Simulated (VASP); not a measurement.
# YSi (C2/c) in VASP: single point with PBEsol

Aim: the single point of YSi with PBEsol.

Program: VASP 6.6.1. These are calculated values, not measurements. Logs are shortened: lines on timing, memory, paths and dates and some standing lists are left out, and cuts for length are marked.

## 1. The cell of the first run

Symmetry: C2/c, No. 15, monoclinic system. The conventional cell has a = 4.234 Å, b = 10.453 Å, c = 3.810 Å, α = 90.00°, β = 91.72°, γ = 90.00°. Y (site symmetry 2) has 7 Si at 2.88 to 3.10 Å and 8 Y at 3.50 to 3.81 Å within 3.9 Å. Within 3.3 Å of Si (site symmetry 2) lie 2 Si at 2.48 Å and 7 Y at 2.88 to 3.10 Å.

## 2. Single point, PBEsol (shear of c along a, cell held: +3.0 %, then relaxed in part)

INCAR

```
SYSTEM = YSi
ALGO = Normal
EDIFF = 1E-7
ENCUT = 520
GGA = PS
ISIF = 2
ISMEAR = 0
LASPH = .TRUE.
LCHARG = .FALSE.
LREAL = .FALSE.
LWAVE = .FALSE.
NBANDS = 40
NELM = 60
PREC = Accurate
SIGMA = 0.1
```

KPOINTS

```
k-points
0
G
  8 4 10
  0 0 0
```

POSCAR

```
YSi
1.0
    4.2341552708      0.0000000000      0.0000000000
    0.0000000000     10.4532504794      0.0000000000
    0.1142421587      0.0000000000      3.8080719566
Y Si
4 4
Direct
    0.5000000000      0.3594032024      0.7500000000
    0.0000000000      0.1405967976      0.2500000000
    0.0000000000      0.8594032024      0.7500000000
    0.5000000000      0.6405967976      0.2500000000
    0.5000000000      0.0761739619      0.7500000000
    0.0000000000      0.4238260381      0.2500000000
    0.0000000000      0.5761739619      0.7500000000
    0.5000000000      0.9238260381      0.2500000000
```

Potentials or basis: VASP PAW PBE potentials, release 64 (Y_sv, Si).

On the command line:

```console
cat potpaw_PBE.64/Y_sv/POTCAR potpaw_PBE.64/Si/POTCAR > POTCAR
mpirun -np 1 vasp_std > vasp.out
```

OUTCAR:

```text
SYSTEM = YSi
   EDIFF = 1E-7
   ENCUT = 520
   GGA = PS
   ISIF = 2
   ISMEAR = 0
   LASPH = .TRUE.
   LREAL = .FALSE.
   NELM = 60
   PREC = Accurate

 ion  position               nearest neighbor table
   1  0.500  0.359  0.750-   6 2.88   6 2.88   5 2.96   6 2.97   6 2.97   7 3.10   7 3.10   4 3.50
                             4 3.50   2 3.62   2 3.62   2 3.69   2 3.69
   2  0.000  0.141  0.250-   5 2.88   5 2.88   6 2.96   5 2.97   5 2.97   8 3.10   8 3.10   3 3.50
                             3 3.50   1 3.62   1 3.62   1 3.69   1 3.69
   3  0.000  0.859  0.750-   8 2.88   8 2.88   7 2.96   8 2.97   8 2.97   5 3.10   5 3.10   2 3.50
                             2 3.50   4 3.62   4 3.62   4 3.69   4 3.69
   4  0.500  0.641  0.250-   7 2.88   7 2.88   8 2.96   7 2.97   7 2.97   6 3.10   6 3.10   1 3.50
                             1 3.50   3 3.62   3 3.62   3 3.69   3 3.69
   5  0.500  0.076  0.750-   8 2.48   8 2.48   2 2.88   2 2.88   1 2.96   2 2.97   2 2.97   3 3.10
                             3 3.10
   6  0.000  0.424  0.250-   7 2.48   7 2.48   1 2.88   1 2.88   2 2.96   1 2.97   1 2.97   4 3.10
                             4 3.10
   7  0.000  0.576  0.750-   6 2.48   6 2.48   4 2.88   4 2.88   3 2.96   4 2.97   4 2.97   1 3.10
                             1 3.10
   8  0.500  0.924  0.250-   5 2.48   5 2.48   3 2.88   3 2.88   4 2.96   3 2.97   3 2.97   2 3.10
                             2 3.10

  LATTYP: Found a simple monoclinic cell.
 ALAT       =     3.8097852036
 B/A-ratio  =     2.7437899831
 C/A-ratio  =     1.1113894995
 COS(beta)  =    -0.0299865091

  Lattice vectors:

 A1 = (   0.1142421587,   0.0000000000,   3.8080719566)
 A2 = (   0.0000000000,  10.4532504794,   0.0000000000)
 A3 = (  -4.2341552708,   0.0000000000,   0.0000000000)

Analysis of symmetry for initial positions (statically):
=====================================================================
 Subroutine PRICEL returns following result:

  LATTYP: Found a base centered monoclinic cell.
 ALAT       =     4.2341552708
 B/A-ratio  =     2.4687924299
 C/A-ratio  =     0.8997745618
 COS(beta)  =    -0.0299865091

  Lattice vectors:

 A1 = (  -2.1170776354,   5.2266252397,   0.0000000000)
 A2 = (  -2.1170776354,  -5.2266252397,   0.0000000000)
 A3 = (   0.1142421587,   0.0000000000,   3.8080719566)

   2 primitive cells build up your supercell.

 Routine SETGRP: Setting up the symmetry group for a
 simple monoclinic supercell.

 Subroutine GETGRP returns: Found  4 space group operations
 (whereof  2 operations were pure point group operations)
 out of a pool of  4 trial point group operations.

The static configuration has the point symmetry S_2 .
 The point group associated with its full space group is C_2h.

Analysis of symmetry for dynamics (positions and initial velocities):
=====================================================================
 Subroutine PRICEL returns following result:

  LATTYP: Found a base centered monoclinic cell.
 ALAT       =     4.2341552708
 B/A-ratio  =     2.4687924299
 C/A-ratio  =     0.8997745618
 COS(beta)  =    -0.0299865091

  Lattice vectors:

 A1 = (  -2.1170776354,   5.2266252397,   0.0000000000)
 A2 = (  -2.1170776354,  -5.2266252397,   0.0000000000)
 A3 = (   0.1142421587,   0.0000000000,   3.8080719566)

   2 primitive cells build up your supercell.

 Routine SETGRP: Setting up the symmetry group for a
 simple monoclinic supercell.

 Subroutine GETGRP returns: Found  4 space group operations
 (whereof  2 operations were pure point group operations)
 out of a pool of  4 trial point group operations.

The dynamic configuration has the point symmetry S_2 .
 The point group associated with its full space group is C_2h.

 Subroutine INISYM returns: Found  4 space group operations
 (whereof  2 operations are pure point group operations),
 and found     2 'primitive' translations

----------------------------------------------------------------------------------------

                                     Primitive cell

  volume of cell :      84.2739

  direct lattice vectors                    reciprocal lattice vectors
    -2.117077635  5.226625240  0.000000000    -0.236174617  0.095664024  0.007085239
    -2.117077635 -5.226625240  0.000000000    -0.236174617 -0.095664024  0.007085239
     0.114242159  0.000000000  3.808071957     0.000000000  0.000000000  0.262600080

  length of vectors
     5.639115987  5.639115987  3.809785204     0.254912251  0.254912251  0.262600080

  position of ions in fractional coordinates (direct lattice)
     0.859403202  0.140596798  0.750000000
     0.140596798  0.859403202  0.250000000
     0.576173962  0.423826038  0.750000000
     0.423826038  0.576173962  0.250000000

  ion indices of the primitive-cell ions
   primitive index   ion index
                 1           1
                 2           4
                 3           5
                 4           8

----------------------------------------------------------------------------------------

 KPOINTS: k-points

Automatic generation of k-mesh.
 Grid dimensions read from file:
 generate k-points for:    8    4   10

 Generating k-lattice:

  Cartesian coordinates                     Fractional coordinates (reciprocal lattice)
     0.029521827  0.000000000 -0.000885655     0.125000000  0.000000000  0.000000000
     0.000000000  0.023916006  0.000000000     0.000000000  0.250000000  0.000000000
     0.000000000  0.000000000  0.026260008     0.000000000  0.000000000  0.100000000

  Length of vectors
     0.029535109  0.023916006  0.026260008

  Shift w.r.t. Gamma in fractional coordinates (k-lattice)
     0.000000000  0.000000000  0.000000000

 Subroutine IBZKPT returns following result:
 ===========================================

 Found    126 irreducible k-points:

 Following reciprocal coordinates:
            Coordinates               Weight
  0.000000  0.000000  0.000000      1.000000
  0.125000  0.000000  0.000000      2.000000
  0.250000  0.000000  0.000000      2.000000
  0.375000  0.000000  0.000000      2.000000
  0.500000  0.000000  0.000000      1.000000
  0.000000  0.250000  0.000000      2.000000
[... 16 lines left out ...]
 -0.125000  0.000000  0.100000      2.000000
  0.000000  0.250000  0.100000      4.000000
 [... further k-points ...]
   k-points           NKPTS =    126   k-points in BZ     NKDIM =    126   number of bands    NBANDS=     40
   number of dos      NEDOS =    301   number of ions     NIONS =      8
   total plane-waves  NPLWV =  71680
   dimension x,y,z NGX =    32 NGY =   80 NGZ =   28
   dimension x,y,z NGXF=    64 NGYF=  160 NGZF=   56
   ions per type =               4   4
   NGX,Y,Z   is equivalent  to a cutoff of  12.56, 12.72, 12.22 a.u.
   NGXF,Y,Z  is equivalent  to a cutoff of  25.13, 25.45, 24.44 a.u.
 SYSTEM =  YSi
   PREC   = accura    normal or accurate (medium, high low for compatibility)
   ISTART =      0    job   : 0-new  1-cont  2-samecut
   ICHARG =      2    charge: 1-file 2-atom 10-const
   ISPIN  =      1    spin polarized calculation?
   LNONCOLLINEAR =      F non collinear calculations
   LSORBIT =      F    spin-orbit coupling
   LASPH  =      T    aspherical Exc in radial PAW
   ENCUT  =  520.0 eV  38.22 Ry    6.18 a.u.   7.87 19.44  7.08*2*pi/ulx,y,z
   NELM   =     60;   NELMIN=  2; NELMDL= -5     # of ELM steps
   EDIFF  = 0.1E-06   stopping-criterion for ELM
   LREAL  =      F    real-space projection
   EDIFFG = 0.1E-05   stopping-criterion for IOM
   NSW    =      0    number of steps for IOM
   IBRION =     -1    ionic relax: 0-MD 1-quasi-New 2-CG
   NFREE  =      0    steps in history (QN), initial steepest desc. (CG)
   ISIF   =      2    stress and relaxation
   ISYM   =      2    0-nonsym 1-usesym 2-fastsym
   POTIM  = 0.5000    time-step for ionic-motion
   TEBEG  =    0.0;   TEEND  =   0.0 temperature during run
   PSTRESS=    0.0 pullay stress
   NELECT =      60.0000    total number of electrons
   NUPDOWN=      -1.0000    fix difference up-down
   EMIN   =  10.00;   EMAX   =-10.00  energy-range for DOS
   EFERMI =   0.00;   METHOD = LEGACY
   ISMEAR =     0;   SIGMA  =   0.10  broadening in eV -4-tet -1-fermi 0-gaus
   EFERMI_NEDOS =   21; number of points for ismear=-14 and -15
   IALGO  =     38    algorithm
   IMIX   =      4    mixing-type and parameters
     AMIX     =   0.40;   BMIX     =  1.00
     AMIX_MAG =   1.60;   BMIX_MAG =  1.00
  volume/ion in A,a.u.               =      21.07       142.18
  Fermi-wavevector in a.u.,A,eV,Ry     =   1.160248  2.192551 18.315828  1.346175
  Thomas-Fermi vector in A             =   2.296832
   LORBIT       =      0    0 simple, 1 ext, 2 COOP (PROOUT), +10 PAW based schemes
   GGA     = PS    functional components
   LHFCALC =     F    Hartree Fock is set to
   AEXX    =    0.0000 exact exchange contribution
   IVDW    =     0    specifies the selected vdW correction
   LEPSILON=     F    determine dielectric tensor
   LRPA    =     F    only Hartree local field effects (RPA)
 non-spin polarized calculation
 Gauss-broadening in eV      SIGMA  =   0.10
  energy-cutoff  :      520.00
  volume of cell :      168.55
 maximum number of plane-waves:      4571
   NGX = 15   NGY = 39   NGZ = 15

 number of electron      60.0000000 magnetization

 Free energy of the ion-electron system (eV)
  ---------------------------------------------------
  ext. energy  EPLUGINS =         0.00000000
  ---------------------------------------------------
  free energy    TOTEN  =       -57.66239823 eV

  energy without entropy =      -57.64760171  energy(sigma->0) =      -57.65499997

 E-fermi :   5.5976     XC(G=0): -10.5586

 val. band max:        5.5918762211   @ k =   0.2500   0.2500   0.1000
 cond. band min:       5.6192018045   @ k =  -0.3750   0.0000   0.3000
 fundamental gap:      0.0273255834
 Fermi energy:         5.5976302349

 k-point     1 :       0.0000    0.0000    0.0000
  band No.  band energies     occupation
      1     -36.4073      2.00000
      2     -36.3754      2.00000
      3     -36.3702      2.00000
      4     -36.3381      2.00000
      5     -16.7183      2.00000
      6     -16.5731      2.00000
[... 32 lines left out ...]
     39       8.2243      0.00000
[... 988 lines left out ...]
     39       8.7798      0.00000
     40       8.8140      0.00000

 [... further k-points ...]

------------------------ aborting loop because EDIFF is reached ----------------------------------------

  FORCE on cell =-STRESS in cart. coord.  units (eV):
  Direction    XX          YY          ZZ          XY          YZ          ZX
  --------------------------------------------------------------------------------------
  -------------------------------------------------------------------------------------
  Total        0.0927802      0.1237492      0.0070995      0.0000000      0.0000000     -3.4971037
  in kB        0.8819474      1.1763317      0.0674859      0.0000000      0.0000000    -33.2426635
  external PRESSURE =       0.7085883 kB  Pullay stress =       0.0000000 kB

 VOLUME and BASIS-vectors are now :
 -----------------------------------------------------------------------------
  energy-cutoff  :      520.00
  volume of cell :      168.55
      direct lattice vectors                 reciprocal lattice vectors
     4.234155271  0.000000000  0.000000000     0.236174617  0.000000000 -0.007085239
     0.000000000 10.453250479  0.000000000     0.000000000  0.095664024  0.000000000
     0.114242159  0.000000000  3.808071957     0.000000000  0.000000000  0.262600080

 POSITION                                       TOTAL-FORCE (eV/Angst)
 -----------------------------------------------------------------------------------
      2.20276      3.75693      2.85605         0.000000      0.001322     -0.000000
      0.02856      1.46969      0.95202         0.000000     -0.001322      0.000000
      0.08568      8.98356      2.85605         0.000000      0.001322      0.000000
      2.14564      6.69632      0.95202        -0.000000     -0.001322     -0.000000
      2.20276      0.79627      2.85605         0.000000     -0.003326     -0.000000
      0.02856      4.43036      0.95202         0.000000      0.003326      0.000000
      0.08568      6.02289      2.85605        -0.000000     -0.003326     -0.000000
      2.14564      9.65698      0.95202        -0.000000      0.003326      0.000000
 -----------------------------------------------------------------------------------
    total drift:                                0.000000      0.000000      0.000000

  FREE ENERGIE OF THE ION-ELECTRON SYSTEM (eV)
  ---------------------------------------------------
  free  energy   TOTEN  =       -57.6623982257 eV

  energy  without entropy=      -57.6476017128  energy(sigma->0) =      -57.65499997
```

Wall time 15 min (1 thread of Intel Xeon 8259CL, shared host); peak memory 0.75 GiB.

Results:

```yaml
Free_energy: -57.6624 eV
Pressure: 0.1 GPa
Largest_force: 0.003 eV/Å
Band_gap_on_the_k_mesh: zero (bands 30 and 31 overlap by 1.26 eV)
```

Forces in eV/Å, atoms in the order of the input:
```
Y    0.000  0.001  0.000
Y    0.000 -0.001  0.000
Y    0.000  0.001  0.000
Y    0.000 -0.001  0.000
Si   0.000 -0.003  0.000
Si   0.000  0.003  0.000
Si   0.000 -0.003  0.000
Si   0.000  0.003  0.000
```

Caveat: the cell differs from its parent crystal (shear of c along a, cell held: +3.0 %, then relaxed in part); the PAW data sets were made with another functional, which shifts forces and pressure a little.

The gap in the log of VASP goes by the Fermi energy; the results here count the filled bands.